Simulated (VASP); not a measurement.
# TeAs under changes of volume

One of the cells (25.719 Å³/atom); the others are scaled copies at fixed shape and fractional positions:

```xyz
2
Lattice="0.0000 2.9518 2.9518 2.9518 0.0000 2.9518 2.9518 2.9518 0.0000" Properties=species:S:1:pos:R:3 pbc="T T T"
Te    2.9518    2.9518    2.9518
As    0.0000    0.0000    0.0000
```

The cell comes from a database or a generator and needn't be the stable form of this composition.

- Program: VASP 6.6.1
- Functional: r2SCAN
- Potentials or basis: VASP PAW PBE potentials, release 64 (Te, As)
- Cutoff: 520 eV
- k mesh: 8 × 8 × 8
- Occupations: fermi-dirac, width 0.05 eV
- Spin: no spin polarisation

```csv
volume (Å³/atom),energy over the lowest point (meV/atom),pressure (GPa)
24.690,9.50,3.0
25.205,2.37,1.4
25.719,0.00,0.0
26.234,1.95,-1.3
26.748,?,?
```

Task: What does the run at 26.748 Å³/atom give?

Result: Energy over the lowest point 7.84 meV/atom; pressure -2.4 GPa.

Worked out: A Birch-Murnaghan fit of order 2 (a polynomial in V^(-2/3)) to the other rows has its minimum at 25.74 Å³/atom with B0 = V·E''(V) = 67 GPa. It gives 7.79 meV/atom at 26.748 Å³/atom, against the run's 7.84, and -dE/dV = -2.4 GPa, against -2.4.

Energies are extrapolated to zero smearing.

Caveats: the PAW data sets were made with another functional, which shifts forces and pressure a little.

Run times: 5 timed runs behind this (r2SCAN equation of state; inputs of 2 atoms) needed 32 s of wall time each, on one MPI rank of Intel Xeon Platinum 8488C (Sapphire Rapids). Launch command: `mpirun -np 1 vasp_std > vasp.out`. The hosts were shared with other jobs, which can slow a run.
